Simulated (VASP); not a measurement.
# TiOs (Pm-3m) in VASP: a series of runs

The runs below take TiOs through single point, relaxation of cell and atoms, with PBE.

All numbers are computed with VASP 6.6.1; they aren't measurements. Logs are shortened: lines on timing, memory, paths and dates and some standing lists are left out, and cuts for length are marked.

## (1) The structure

It takes space group Pm-3m (No. 221, cubic). The conventional cell has a = 3.095 Å, b = 3.095 Å, c = 3.095 Å, α = 90.00°, β = 90.00°, γ = 90.00°. Around Ti (site symmetry m-3m) lie 8 Os at 2.68 Å. Os (site symmetry m-3m) has 8 Ti at 2.68 Å as nearest neighbours.

## (2) Single point, PBE

File INCAR:

```
  PREC = Accurate
  ENCUT = 520
  EDIFF = 1E-6
  ISMEAR = 0
  SIGMA = 0.1
  LREAL = F
  LASPH = T
  NELM = 100
  ALGO = Normal
  ISIF = 2
  LWAVE = F
  LCHARG = F
  GGA = PE
  NBANDS = 17
```

File KPOINTS:

```
Automatic mesh
0
Gamma
  14 14 14
```

File POSCAR:

```
TiOs
1.0
    3.0947506401      0.0000000000      0.0000000000
    0.0000000000      3.0947506401      0.0000000000
    0.0000000000      0.0000000000      3.0947506401
Ti Os
1 1
Direct
    0.5000000000      0.5000000000      0.5000000000
    0.0000000000      0.0000000000      0.0000000000
```

Potentials or basis: VASP PAW PBE potentials, release 64 (Ti_sv, Os).

Started as:

```sh
$ cat potpaw_PBE.64/Ti_sv/POTCAR potpaw_PBE.64/Os/POTCAR > POTCAR
$ mpirun -np 1 vasp_std > vasp.out
```

OUTCAR:

```text
PREC = Accurate
   ENCUT = 520
   EDIFF = 1E-6
   ISMEAR = 0
   LREAL = F
   LASPH = T
   NELM = 100
   ISIF = 2
   GGA = PE

 ion  position               nearest neighbor table
   1  0.500  0.500  0.500-   2 2.68   2 2.68   2 2.68   2 2.68   2 2.68   2 2.68   2 2.68   2 2.68

   2  0.000  0.000  0.000-   1 2.68   1 2.68   1 2.68   1 2.68   1 2.68   1 2.68   1 2.68   1 2.68

  LATTYP: Found a simple cubic cell.
 ALAT       =     3.0947506401

  Lattice vectors:

 A1 = (   3.0947506401,   0.0000000000,   0.0000000000)
 A2 = (   0.0000000000,   3.0947506401,   0.0000000000)
 A3 = (   0.0000000000,   0.0000000000,   3.0947506401)

Analysis of symmetry for initial positions (statically):
=====================================================================
 Subroutine PRICEL returns:
 Original cell was already a primitive cell.

 Routine SETGRP: Setting up the symmetry group for a
 simple cubic supercell.

 Subroutine GETGRP returns: Found 48 space group operations
 (whereof 48 operations were pure point group operations)
 out of a pool of 48 trial point group operations.

The static configuration has the point symmetry O_h .

Analysis of symmetry for dynamics (positions and initial velocities):
=====================================================================
 Subroutine PRICEL returns:
 Original cell was already a primitive cell.

 Routine SETGRP: Setting up the symmetry group for a
 simple cubic supercell.

 Subroutine GETGRP returns: Found 48 space group operations
 (whereof 48 operations were pure point group operations)
 out of a pool of 48 trial point group operations.

The dynamic configuration has the point symmetry O_h .

 Subroutine INISYM returns: Found 48 space group operations
 (whereof 48 operations are pure point group operations),
 and found     1 'primitive' translations

----------------------------------------------------------------------------------------

                                     Primitive cell

  volume of cell :      29.6399

  direct lattice vectors                    reciprocal lattice vectors
     3.094750640  0.000000000  0.000000000     0.323127811  0.000000000  0.000000000
     0.000000000  3.094750640  0.000000000     0.000000000  0.323127811  0.000000000
     0.000000000  0.000000000  3.094750640     0.000000000  0.000000000  0.323127811

  length of vectors
     3.094750640  3.094750640  3.094750640     0.323127811  0.323127811  0.323127811

  position of ions in fractional coordinates (direct lattice)
     0.500000000  0.500000000  0.500000000
     0.000000000  0.000000000  0.000000000

  ion indices of the primitive-cell ions
   primitive index   ion index
                 1           1
                 2           2

----------------------------------------------------------------------------------------

 KPOINTS: Automatic mesh

Automatic generation of k-mesh.
 Grid dimensions read from file:
 generate k-points for:   14   14   14

 Generating k-lattice:

  Cartesian coordinates                     Fractional coordinates (reciprocal lattice)
     0.023080558  0.000000000  0.000000000     0.071428571  0.000000000  0.000000000
     0.000000000  0.023080558  0.000000000     0.000000000  0.071428571  0.000000000
     0.000000000  0.000000000  0.023080558     0.000000000  0.000000000  0.071428571

  Length of vectors
     0.023080558  0.023080558  0.023080558

  Shift w.r.t. Gamma in fractional coordinates (k-lattice)
     0.000000000  0.000000000  0.000000000

 Subroutine IBZKPT returns following result:
 ===========================================

 Found    120 irreducible k-points:

 Following reciprocal coordinates:
            Coordinates               Weight
  0.000000  0.000000  0.000000      1.000000
  0.071429  0.000000  0.000000      6.000000
  0.142857  0.000000  0.000000      6.000000
  0.214286  0.000000  0.000000      6.000000
  0.285714  0.000000  0.000000      6.000000
  0.357143  0.000000  0.000000      6.000000
[... 16 lines left out ...]
  0.285714  0.214286  0.000000     24.000000
  0.357143  0.214286  0.000000     24.000000
 [... further k-points ...]
   k-points           NKPTS =    120   k-points in BZ     NKDIM =    120   number of bands    NBANDS=     17
   number of dos      NEDOS =    301   number of ions     NIONS =      2
   total plane-waves  NPLWV =  13824
   dimension x,y,z NGX =    24 NGY =   24 NGZ =   24
   dimension x,y,z NGXF=    48 NGYF=   48 NGZF=   48
   ions per type =               1   1
   NGX,Y,Z   is equivalent  to a cutoff of  12.89, 12.89, 12.89 a.u.
   NGXF,Y,Z  is equivalent  to a cutoff of  25.78, 25.78, 25.78 a.u.
 SYSTEM =  unknown system
   PREC   = accura    normal or accurate (medium, high low for compatibility)
   ISTART =      0    job   : 0-new  1-cont  2-samecut
   ICHARG =      2    charge: 1-file 2-atom 10-const
   ISPIN  =      1    spin polarized calculation?
   LNONCOLLINEAR =      F non collinear calculations
   LSORBIT =      F    spin-orbit coupling
   LASPH  =      T    aspherical Exc in radial PAW
   ENCUT  =  520.0 eV  38.22 Ry    6.18 a.u.   5.75  5.75  5.75*2*pi/ulx,y,z
   NELM   =    100;   NELMIN=  2; NELMDL= -5     # of ELM steps
   EDIFF  = 0.1E-05   stopping-criterion for ELM
   LREAL  =      F    real-space projection
   EDIFFG = 0.1E-04   stopping-criterion for IOM
   NSW    =      0    number of steps for IOM
   IBRION =     -1    ionic relax: 0-MD 1-quasi-New 2-CG
   NFREE  =      0    steps in history (QN), initial steepest desc. (CG)
   ISIF   =      2    stress and relaxation
   ISYM   =      2    0-nonsym 1-usesym 2-fastsym
   POTIM  = 0.5000    time-step for ionic-motion
   TEBEG  =    0.0;   TEEND  =   0.0 temperature during run
   PSTRESS=    0.0 pullay stress
   NELECT =      20.0000    total number of electrons
   NUPDOWN=      -1.0000    fix difference up-down
   EMIN   =  10.00;   EMAX   =-10.00  energy-range for DOS
   EFERMI =   0.00;   METHOD = LEGACY
   ISMEAR =     0;   SIGMA  =   0.10  broadening in eV -4-tet -1-fermi 0-gaus
   EFERMI_NEDOS =   21; number of points for ismear=-14 and -15
   IALGO  =     38    algorithm
   IMIX   =      4    mixing-type and parameters
     AMIX     =   0.40;   BMIX     =  1.00
     AMIX_MAG =   1.60;   BMIX_MAG =  1.00
  volume/ion in A,a.u.               =      14.82       100.01
  Fermi-wavevector in a.u.,A,eV,Ry     =   1.435905  2.713468 28.052824  2.061824
  Thomas-Fermi vector in A             =   2.555152
   LORBIT       =      0    0 simple, 1 ext, 2 COOP (PROOUT), +10 PAW based schemes
   GGA     = PE    functional components
   LHFCALC =     F    Hartree Fock is set to
   AEXX    =    0.0000 exact exchange contribution
   IVDW    =     0    specifies the selected vdW correction
   LEPSILON=     F    determine dielectric tensor
   LRPA    =     F    only Hartree local field effects (RPA)
 non-spin polarized calculation
 Gauss-broadening in eV      SIGMA  =   0.10
  energy-cutoff  :      520.00
  volume of cell :       29.64
 maximum number of plane-waves:       840
 NGX is ok and might be reduce to    24
   NGX = 11   NGY = 11   NGZ = 11

 number of electron      20.0000003 magnetization

 Free energy of the ion-electron system (eV)
  ---------------------------------------------------
  ext. energy  EPLUGINS =         0.00000000
  ---------------------------------------------------
  free energy    TOTEN  =       -20.52346532 eV

  energy without entropy =      -20.52148817  energy(sigma->0) =      -20.52247675

 E-fermi :   9.2144     XC(G=0): -13.0192

 val. band max:        9.2091965056   @ k =   0.4286   0.4286   0.0000
 cond. band min:       9.2240653750   @ k =   0.5000   0.4286   0.1429
 fundamental gap:      0.0148688694
 Fermi energy:         9.2143800236

 k-point     1 :       0.0000    0.0000    0.0000
  band No.  band energies     occupation
      1     -47.8300      2.00000
      2     -23.9690      2.00000
      3     -23.9690      2.00000
      4     -23.9690      2.00000
      5       0.7762      2.00000
      6       4.0731      2.00000
[... 9 lines left out ...]
     16      18.1118      0.00000
     17      18.1118      0.00000

 k-point     2 :       0.0714    0.0000    0.0000
  band No.  band energies     occupation
      1     -47.8288      2.00000
      2     -23.9806      2.00000
      3     -23.9687      2.00000
      4     -23.9687      2.00000
      5       0.8862      2.00000
      6       4.1254      2.00000
[... 9 lines left out ...]
     16      17.6986      0.00000
     17      18.4767      0.00000

 k-point     3 :       0.1429    0.0000    0.0000
  band No.  band energies     occupation
      1     -47.8255      2.00000
      2     -24.0130      2.00000
      3     -23.9679      2.00000
      4     -23.9679      2.00000
      5       1.2071      2.00000
      6       4.2794      2.00000
[... 9 lines left out ...]
     16      16.6847      0.00000
     17      19.4127      0.00000

 k-point     4 :       0.2143    0.0000    0.0000
  band No.  band energies     occupation
      1     -47.8207      2.00000
      2     -24.0595      2.00000
      3     -23.9668      2.00000
      4     -23.9668      2.00000
      5       1.7098      2.00000
      6       4.5267      2.00000
[... 9 lines left out ...]
     16      15.4411      0.00000
     17      20.6731      0.00000
[... 343 lines left out ...]
      1     -47.8126      2.00000
      2     -24.0606      2.00000
      3     -24.0396      2.00000
      4     -23.9618      2.00000
      5       2.4931      2.00000
      6       4.8713      2.00000
[... 9 lines left out ...]
     16      16.5053      0.00000
     17      18.4077      0.00000

 k-point    23 :       0.2857    0.2143    0.0000
  band No.  band energies     occupation
      1     -47.8079      2.00000
      2     -24.0993      2.00000
      3     -24.0427      2.00000
      4     -23.9589      2.00000
      5       2.9817      2.00000
      6       5.0108      2.00000
[... 9 lines left out ...]
     16      15.4715      0.00000
     17      18.9735      0.00000

 k-point    24 :       0.3571    0.2143    0.0000
  band No.  band energies     occupation
      1     -47.8037      2.00000
      2     -24.1403      2.00000
      3     -24.0392      2.00000
      4     -23.9563      2.00000
      5       3.4644      2.00000
      6       5.0813      2.00000
[... 9 lines left out ...]
     16      14.2074      0.00000
     17      19.8161      0.00000

 [... further k-points ...]

------------------------ aborting loop because EDIFF is reached ----------------------------------------

  FORCE on cell =-STRESS in cart. coord.  units (eV):
  Direction    XX          YY          ZZ          XY          YZ          ZX
  --------------------------------------------------------------------------------------
  -------------------------------------------------------------------------------------
  Total       -0.0506785     -0.0506785     -0.0506785      0.0000000      0.0000000     -0.0000000
  in kB       -2.7394137     -2.7394137     -2.7394137      0.0000000      0.0000000     -0.0000000
  external PRESSURE =      -2.7394137 kB  Pullay stress =       0.0000000 kB

 VOLUME and BASIS-vectors are now :
 -----------------------------------------------------------------------------
  energy-cutoff  :      520.00
  volume of cell :       29.64
      direct lattice vectors                 reciprocal lattice vectors
     3.094750640  0.000000000  0.000000000     0.323127811  0.000000000  0.000000000
     0.000000000  3.094750640  0.000000000     0.000000000  0.323127811  0.000000000
     0.000000000  0.000000000  3.094750640     0.000000000  0.000000000  0.323127811

 POSITION                                       TOTAL-FORCE (eV/Angst)
 -----------------------------------------------------------------------------------
      1.54738      1.54738      1.54738         0.000000      0.000000      0.000000
      0.00000      0.00000      0.00000         0.000000      0.000000      0.000000
 -----------------------------------------------------------------------------------
    total drift:                                0.000000      0.000000     -0.000000

  FREE ENERGIE OF THE ION-ELECTRON SYSTEM (eV)
  ---------------------------------------------------
  free  energy   TOTEN  =       -20.5234653243 eV

  energy  without entropy=      -20.5214881745  energy(sigma->0) =      -20.52247675
```

Wall time 26 s (1 thread of Intel Xeon Platinum 8488C (Sapphire Rapids), shared host); peak memory 0.18 GiB.

Results:

- Free energy: -20.5235 eV
- Pressure: -0.3 GPa
- Band gap on the k mesh: none (metal or under the smearing width)

## (3) Relaxation of cell and atoms, PBE

This run uses another cell than the first one, of 14.61 Å³/atom, 0.986 times its volume.

File INCAR:

```
PREC = Accurate
ENCUT = 600
EDIFF = 1E-6
ISMEAR = 0
SIGMA = 0.1
LREAL = False
LASPH = True
NELM = 100
ALGO = Normal
ISIF = 3
LWAVE = False
LCHARG = False
GGA = PE
IBRION = 2
NSW = 100
EDIFFG = -0.005
```

File KPOINTS:

```
regular mesh
0
Gamma
  14 14 14
```

File POSCAR:

```
TiOs
1.0
    3.0800000000      0.0000000000      0.0000000000
    0.0000000000      3.0800000000      0.0000000000
    0.0000000000      0.0000000000      3.0800000000
Ti Os
1 1
Direct
    0.5000000000      0.5000000000      0.5000000000
    0.0000000000      0.0000000000      0.0000000000
```

Potentials or basis: VASP PAW PBE potentials, release 64 (Ti_sv, Os).

Started as:

```sh
$ cat potpaw_PBE.64/Ti_sv/POTCAR potpaw_PBE.64/Os/POTCAR > POTCAR
$ mpirun -np 1 vasp_std > vasp.out
```

Run time: 2.4 min. Hardware: 1 thread of Intel Xeon Platinum 8488C (Sapphire Rapids), shared host; peak memory 0.23 GiB.

It converged, with:

- Free energy: -20.5237 eV
- Relaxed volume: 14.81 Å³/atom
- Relaxed cell: a = 3.094 Å, b = 3.094 Å, c = 3.094 Å, α = 90.00°, β = 90.00°, γ = 90.00°
- Space group after relaxing (to 0.05 Å): Pm-3m (No. 221)
- Energy gained by relaxing: 2.1 meV/atom
- Ionic steps: 3
- Pressure after relaxing: -0.1 GPa
- Band gap on the k mesh: none (metal or under the smearing width)

The path:
```csv
step,energy change (eV),largest force (eV/Å),pressure (GPa),volume (Å³)
1,0.0000,0.0000,3.48,29.22
2,0.0189,0.0000,-7.45,30.58
3,-0.0042,0.0000,-0.05,29.62
```

Final structure:
```
Ti Os
1.0
     3.09404    0.00000    0.00000
     0.00000    3.09404    0.00000
     0.00000    0.00000    3.09404
Ti Os
1 1
Direct
  0.50000 0.50000 0.50000
  0.00000 0.00000 0.00000
```

Levels at points of the mesh, in eV from the Fermi level:
| k point | band 6 | band 7 | band 8 | band 9 | band 10 | band 11 | band 12 | band 13 | band 14 |
| --- | --- | --- | --- | --- | --- | --- | --- | --- | --- |
| (0.00, 0.00, 0.00) | -5.15 | -5.15 | -1.30 | -1.30 | -1.30 | 1.83 | 1.83 | 3.59 | 3.59 |
| (0.50, 0.00, 0.00) | -3.55 | -3.37 | -1.61 | -1.61 | -0.82 | -0.11 | 0.66 | 0.66 | 1.92 |
| (0.50, 0.50, 0.00) | -5.23 | -3.10 | -3.10 | 0.90 | 0.90 | 1.10 | 1.20 | 2.12 | 2.88 |
| (0.50, 0.50, 0.50) | -3.61 | -3.61 | -1.52 | -1.52 | -1.52 | 1.32 | 1.32 | 2.95 | 2.95 |
